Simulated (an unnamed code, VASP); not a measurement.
# Cross-check of RuSe2 (Pa-3) between VASP and the unnamed code, part 2 of 2

Wanted: the spread between two codes on one cell, functional and k mesh. The cell is taken from a series of runs on this material, whose earlier steps may have relaxed, scaled, displaced or heated it; both programs get it as it stands.

VASP 6.6.1 and the unnamed code.

So far: Set-up; the unnamed code: relaxation of cell and atoms, r2SCAN.

## Step 3: VASP: relaxation of cell and atoms, r2SCAN

Level of this step: r2SCAN, no spin polarisation; plane waves and PAW (Ru_pv, Se) (VASP).

The same cell, functional, mesh and smearing now go to VASP, with its own data sets.

Lines of VASP's logs that name or quote its potential files are left out.

INCAR

```
SYSTEM = RuSe2
PREC = Accurate
ENCUT = 550
EDIFF = 1E-07
NELM = 120
ISMEAR = -1
SIGMA = 0.01
LREAL = .FALSE.
ALGO = Normal
METAGGA = R2SCAN
LASPH = .TRUE.
NBANDS = 64
LORBIT = 11
LWAVE = .FALSE.
LCHARG = .FALSE.
ISIF = 3
IBRION = 2
NSW = 80
EDIFFG = -0.005
GGA_COMPAT = .FALSE.
NELMIN = 4
EFERMI = MIDGAP
LMIXTAU = .TRUE.
KPAR = 2
```

POSCAR

```
RuSe2
1.0
    5.9716320000      0.0000000000      0.0000000000
    0.0000000000      5.9716320000      0.0000000000
    0.0000000000      0.0000000000      5.9716320000
Ru Se
4 8
Direct
    0.0000000000      0.5000000000      0.5000000000
    0.5000000000      0.5000000000      0.0000000000
    0.5000000000      0.0000000000      0.5000000000
    0.0000000000      0.0000000000      0.0000000000
    0.3805818912      0.1194181088      0.8805818912
    0.1194181088      0.8805818912      0.3805818912
    0.8805818912      0.3805818912      0.1194181088
    0.6194181088      0.6194181088      0.6194181088
    0.3805818912      0.3805818912      0.3805818912
    0.1194181088      0.6194181088      0.8805818912
    0.8805818912      0.1194181088      0.6194181088
    0.6194181088      0.8805818912      0.1194181088
```

KPOINTS

```
Automatic mesh
0
Gamma
5 5 5
0 0 0
```

Potentials, in the order of the species: Ru_pv and Se (PBE family, release 64).

Launch:

```console
mpirun -np 2 vasp_std
```

Numbers of over 12 decimals in the logs are rounded to 6 here.

The program printed:

```text
[banner, memory and clock lines left out]
running    2 mpi-ranks, on    1 nodes
 distrk:  each k-point on    1 cores,    2 groups
 distr:  one band on    1 cores,    1 groups

 POSCAR found type information on POSCAR RuSe
 POSCAR found :  2 types and      12 ions
|                                                                             |
|               ----> ADVICE to this user running VASP <----                  |
|                                                                             |
|     You enforced a specific xc type in the INCAR file but a different       |
|     [... a line on the potential file left out ...]
|     I HOPE YOU KNOW WHAT YOU ARE DOING!                                     |
|                                                                             |

 LDA part: xc-table for (None), standard interpolation
 POSCAR, INCAR and KPOINTS ok, starting setup
 FFT: planning ... GRIDC
 FFT: planning ... GRID_SOFT
 FFT: planning ... GRID
 WAVECAR not read
 entering main loop
       N       E                     dE             d eps       ncg     rms          rms(c)
DAV:   1     0.843076269374E+03    0.84308E+03   -0.58289E+04  1576   0.167E+03
DAV:   2    -0.176162034008E+03   -0.10192E+04   -0.98509E+03  1608   0.418E+02
DAV:   3    -0.248337337531E+03   -0.72175E+02   -0.70053E+02  1704   0.987E+01
DAV:   4    -0.250262475826E+03   -0.19251E+01   -0.19154E+01  1552   0.155E+01
DAV:   5    -0.250308423398E+03   -0.45948E-01   -0.45938E-01  1992   0.225E+00    0.292E+01
DAV:   6    -0.232251656724E+03    0.18057E+02   -0.20380E+01  1408   0.285E+01    0.101E+01
DAV:   7    -0.221416389707E+03    0.10835E+02   -0.49628E+00  1440   0.149E+01    0.842E+00
DAV:   8    -0.221249265025E+03    0.16712E+00   -0.13780E+00  1528   0.519E+00    0.207E+00
DAV:   9    -0.222383684119E+03   -0.11344E+01   -0.13694E+00  1472   0.439E+00    0.743E-01
DAV:  10    -0.222414094897E+03   -0.30411E-01   -0.25638E-01  1424   0.192E+00    0.353E-01
DAV:  11    -0.222458177980E+03   -0.44083E-01   -0.88493E-02  1424   0.121E+00    0.205E-01
DAV:  12    -0.222466034728E+03   -0.78567E-02   -0.64007E-03  1424   0.384E-01    0.570E-02
DAV:  13    -0.222471526816E+03   -0.54921E-02   -0.34157E-03  1480   0.244E-01    0.263E-02
DAV:  14    -0.222471508155E+03    0.18661E-04   -0.30136E-04  1456   0.104E-01    0.174E-02
DAV:  15    -0.222471548021E+03   -0.39866E-04   -0.33652E-04  1408   0.123E-01    0.147E-02
DAV:  16    -0.222471656199E+03   -0.10818E-03   -0.84169E-05  1408   0.612E-02    0.437E-03
DAV:  17    -0.222471648076E+03    0.81233E-05   -0.20179E-05  1560   0.226E-02    0.340E-03
DAV:  18    -0.222471661142E+03   -0.13065E-04   -0.12548E-05  1416   0.189E-02    0.103E-03
DAV:  19    -0.222471661178E+03   -0.36041E-07   -0.44114E-07  1440   0.305E-03
   1 F= -.22247166E+03 E0= -.22247166E+03  d E =-.222472E+03
[...]
2 F= -.22247221E+03 E0= -.22247221E+03  d E =-.546717E-03
[...]
3 F= -.22247223E+03 E0= -.22247223E+03  d E =-.564819E-03
[...]
4 F= -.22247221E+03 E0= -.22247221E+03  d E =0.118519E-04
 trial-energy change:    0.000012  1 .order    0.000027   -0.000273    0.000326
 step:   0.5156(harm=  0.4767)  dis= 0.00028  next Energy=  -222.472295 (dE=-0.689E-04)
 bond charge predicted
       N       E                     dE             d eps       ncg     rms          rms(c)
DAV:   1    -0.222473250140E+03   -0.10359E-02   -0.18779E-02  1416   0.787E-01    0.253E-01
DAV:   2    -0.222472692868E+03    0.55727E-03   -0.68098E-03  1416   0.480E-01    0.123E-01
DAV:   3    -0.222472314802E+03    0.37807E-03   -0.87167E-04  1416   0.182E-01    0.343E-02
DAV:   4    -0.222472300317E+03    0.14486E-04   -0.21608E-04  1424   0.426E-02    0.164E-02
DAV:   5    -0.222472296654E+03    0.36625E-05   -0.28639E-05  1416   0.269E-02    0.985E-03
DAV:   6    -0.222472290606E+03    0.60479E-05   -0.16285E-05  1496   0.176E-02    0.471E-03
DAV:   7    -0.222472293017E+03   -0.24106E-05   -0.11926E-05  1440   0.162E-02    0.177E-03
DAV:   8    -0.222472294858E+03   -0.18415E-05   -0.17243E-06  1424   0.613E-03    0.819E-04
DAV:   9    -0.222472295104E+03   -0.24601E-06   -0.10265E-07   712   0.181E-03    0.668E-04
DAV:  10    -0.222472295244E+03   -0.14007E-06   -0.62410E-08   704   0.148E-03    0.126E-04
DAV:  11    -0.222472295253E+03   -0.80781E-08   -0.13479E-08   704   0.424E-04
   5 F= -.22247230E+03 E0= -.22247230E+03  d E =-.692563E-04
 curvature:  -0.31 expect dE=-0.510E-06 dE for cont linesearch -0.487E-06
 trial: gam= 0.00000 g(F)=  0.371E-06 g(S)=  0.129E-05 ort =-0.231E-04 (trialstep = 0.940E+00)
 search vector abs. value=  0.167E-05
 reached required accuracy - stopping structural energy minimisation
```

Hardware: 2 MPI ranks of Intel Xeon 6975P-C (Granite Rapids), shared host.

OUTCAR, selected parts (step 3):

```text
ion  position               nearest neighbor table
   1  0.000  0.500  0.500-   6 2.49   7 2.49   8 2.49   9 2.49  10 2.49  11 2.49
   2  0.500  0.500  0.000-   5 2.49   7 2.49   8 2.49   9 2.49  10 2.49  12 2.49
   3  0.500  0.000  0.500-   5 2.49   6 2.49   8 2.49   9 2.49  11 2.49  12 2.49
   4  0.000  0.000  0.000-   5 2.49   6 2.49   7 2.49  10 2.49  11 2.49  12 2.49
   5  0.381  0.119  0.881-  12 2.47   3 2.49   4 2.49   2 2.49
   6  0.119  0.881  0.381-  11 2.47   3 2.49   4 2.49   1 2.49
   7  0.881  0.381  0.119-  10 2.47   2 2.49   4 2.49   1 2.49
   8  0.619  0.619  0.619-   9 2.47   2 2.49   3 2.49   1 2.49
   9  0.381  0.381  0.381-   8 2.47   2 2.49   3 2.49   1 2.49
  10  0.119  0.619  0.881-   7 2.47   2 2.49   4 2.49   1 2.49
  11  0.881  0.119  0.619-   6 2.47   3 2.49   4 2.49   1 2.49
  12  0.619  0.881  0.119-   5 2.47   3 2.49   4 2.49   2 2.49

  LATTYP: Found a simple cubic cell.
 ALAT       =     5.9716320000

 Subroutine GETGRP returns: Found 24 space group operations
 (whereof  6 operations were pure point group operations)

The static configuration has the point symmetry S_6 .
 The point group associated with its full space group is T_h .

 Found     11 irreducible k-points:

   k-points           NKPTS =     11   k-points in BZ     NKDIM =     11   number of bands    NBANDS=     64

   dimension x,y,z NGX =    48 NGY =   48 NGZ =   48
   dimension x,y,z NGXF=    96 NGYF=   96 NGZF=   96

   ENCUT  =  550.0 eV  40.42 Ry    6.36 a.u.  11.42 11.42 11.42*2*pi/ulx,y,z

   NELECT =     104.0000    total number of electrons

 k-points in reciprocal lattice and weights: Automatic mesh
   0.00000000  0.00000000  0.00000000       0.008
   0.20000000  0.00000000  0.00000000       0.048
   0.40000000  0.00000000  0.00000000       0.048
   0.20000000  0.20000000  0.00000000       0.096
   0.40000000  0.20000000  0.00000000       0.096
  -0.20000000  0.40000000  0.00000000       0.096
   0.40000000  0.40000000  0.00000000       0.096
   0.20000000  0.20000000  0.20000000       0.064
   0.40000000  0.20000000  0.20000000       0.192
   0.40000000  0.40000000  0.20000000       0.192
   0.40000000  0.40000000  0.40000000       0.064

 average (electrostatic) potential at core
       1 -76.8726       2 -76.8726       3 -76.8726       4 -76.8726       5 -56.1775
       6 -56.1775       7 -56.1775       8 -56.1775       9 -56.1775      10 -56.1775
      11 -56.1775      12 -56.1775

 E-fermi :   7.0838

 k-point     1 :       0.0000    0.0000    0.0000
  band No.  band energies     occupation
    ...
     48       6.1400      2.00000
     49       6.4562      2.00000
     50       6.5272      2.00000
     51       6.5272      2.00000
     52       6.5272      2.00000
     53       7.3308      0.00000
     54       8.9154      0.00000
     55       8.9154      0.00000
     56       8.9154      0.00000
     57       9.4246      0.00000
    ...

 k-point     2 :       0.2000    0.0000    0.0000
  band No.  band energies     occupation
    ...
     48       6.1787      2.00000
     49       6.4224      2.00000
     50       6.5231      2.00000
     51       6.5519      2.00000
     52       6.6379      2.00000
     53       7.7703      0.00000
     54       8.7575      0.00000
     55       8.9312      0.00000
     56       9.0201      0.00000
     57       9.2189      0.00000
    ...

 k-point     3 :       0.4000    0.0000    0.0000
  band No.  band energies     occupation
    ...
     48       6.3512      2.00000
     49       6.4911      2.00000
     50       6.6838      2.00000
     51       6.7047      2.00000
     52       6.8368      2.00000
     53       8.5321      0.00000
     54       8.6479      0.00000
     55       9.0506      0.00000
     56       9.0595      0.00000
     57       9.5180      0.00000
    ...

  Total        0.0103605      0.0103605      0.0103605      0.0000000      0.0000000      0.0000000
  in kB        0.0779404      0.0779404      0.0779404      0.0000000      0.0000000      0.0000000
  external PRESSURE =       0.0779404 kB  Pullay stress =       0.0000000 kB

  energy-cutoff  :      550.00
  volume of cell :      212.97
      direct lattice vectors                 reciprocal lattice vectors
     5.971857184 -0.000000000 -0.000000000     0.167452096 -0.000000000 -0.000000000
     0.000000000  5.971857184 -0.000000000     0.000000000  0.167452096  0.000000000
     0.000000000 -0.000000000  5.971857184     0.000000000  0.000000000  0.167452096

 POSITION                                       TOTAL-FORCE (eV/Angst)
 -----------------------------------------------------------------------------------
      0.00000      2.98593      2.98593        -0.000000     -0.000000      0.000000
      2.98593      2.98593     -0.00000        -0.000000     -0.000000      0.000000
      2.98593     -0.00000      2.98593        -0.000000     -0.000000      0.000000
      0.00000      0.00000      0.00000        -0.000000     -0.000000      0.000000
      2.27085      0.71508      5.25678         0.000566     -0.000566      0.000566
      0.71508      5.25678      2.27085        -0.000566      0.000566      0.000566
      5.25678      2.27085      0.71508         0.000566      0.000566     -0.000566
      3.70100      3.70100      3.70100        -0.000566     -0.000566     -0.000566
      2.27085      2.27085      2.27085         0.000566      0.000566      0.000566
      0.71508      3.70100      5.25678        -0.000566     -0.000566      0.000566
      5.25678      0.71508      3.70100         0.000566     -0.000566     -0.000566
      3.70100      5.25678      0.71508        -0.000566      0.000566     -0.000566
 -----------------------------------------------------------------------------------
    total drift:                               -0.000000      0.000000      0.000000

  FREE ENERGIE OF THE ION-ELECTRON SYSTEM (eV)
  ---------------------------------------------------
  free  energy   TOTEN  =      -222.4722952525 eV

  energy  without entropy=     -222.4722952525  energy(sigma->0) =     -222.47229525

 reached required accuracy - stopping structural energy minimisation

 total charge
# of ion       s       p       d       tot
------------------------------------------
    1        0.304   6.263   6.114  12.681
    2        0.304   6.263   6.114  12.681
    3        0.304   6.263   6.114  12.681
    4        0.304   6.263   6.114  12.681
    5        1.461   2.317   0.100   3.878
    6        1.461   2.317   0.100   3.878
    7        1.461   2.317   0.100   3.878
    8        1.461   2.317   0.100   3.878
    9        1.461   2.317   0.100   3.878
   10        1.461   2.317   0.100   3.878
   11        1.461   2.317   0.100   3.878
   12        1.461   2.317   0.100   3.878
--------------------------------------------------
tot         12.905  43.585  25.254  81.744

[... 3 further parts left out ...]
```

CONTCAR:

```
RuSe2
   1.00000000000000
     5.9718571844945698   -0.0000000000000000   -0.0000000000000000
     0.0000000000000000    5.9718571844945698   -0.0000000000000000
     0.0000000000000000   -0.0000000000000000    5.9718571844945698
  Ru              Se
     4     8
Direct
     0.0000000000000000    0.5000000000000000    0.5000000000000000
     0.5000000000000000    0.5000000000000000    0.0000000000000000
     0.5000000000000000    0.0000000000000000    0.5000000000000000
     0.0000000000000000    0.0000000000000000    0.0000000000000000
     0.3802591745168487    0.1197408254831513    0.8802591745168487
     0.1197408254831513    0.8802591745168487    0.3802591745168487
     0.8802591745168487    0.3802591745168487    0.1197408254831513
     0.6197408254831513    0.6197408254831513    0.6197408254831513
     0.3802591745168487    0.3802591745168487    0.3802591745168487
     0.1197408254831513    0.6197408254831513    0.8802591745168487
     0.8802591745168487    0.1197408254831513    0.6197408254831513
     0.6197408254831513    0.8802591745168487    0.1197408254831513
```

This run has no spin polarisation, so a moment on Ru, if there is one, isn't seen. The run keeps the 24 symmetry operations of its start, so it cannot find a distortion of lower symmetry.

## Step 4: Comparison

Known differences besides the potentials themselves: VASP keeps PBE cores, the unnamed code makes them for the functional; the data sets hold 192 valence electrons in the unnamed code (on its default PAW (the set named soft_2) files) and 104 in VASP; the cutoff is 500 eV in the unnamed code and 550 eV in VASP; the unnamed code adds a Pulay correction to the stress that steers its cell, VASP none. Total energies have different zeros and are not compared.

Both answers:

| quantity | unnamed code | VASP | difference |
| --- | --- | --- | --- |
| volume (Å³) | 212.86 | 212.97 | -0.05 % |
| edge a after relaxation, in the typed setting (Å) | 5.971 | 5.972 | -0.02 % |

## Step 5: Summary of results

| Property | Result |
| --- | --- |
| difference in volume (relaxation of cell and atoms, r2SCAN) | -0.053 % |

What this shows: The difference in volume is -0.053 % (relaxation of cell and atoms, r2SCAN), within the 1.2 % picked in this series as the mark of a large difference, as far as the stopping tolerances let one tell. The data sets hold unlike numbers of valence electrons (192 in the unnamed code and 104 in VASP), so part of the differences may come from the potentials. Such differences can come from data sets, numerical settings and the points named under the comparisons, not from the functional's error against experiment.

[Lines on the potential files, build, host, timing and source positions are cut from VASP's logs without a mark.]

[Logs are printed without paths, hosts, clocks, repeated set-up lines and the standing remarks that a program may print on its own settings, such as how far it seeks lower states.]

[Hosts, paths, dates, database ids (printed as entryN), source tags and the programs' standing remarks are cut or masked in the printed files.]

[VASP runs that did not converge can be left out without a line of their own.]
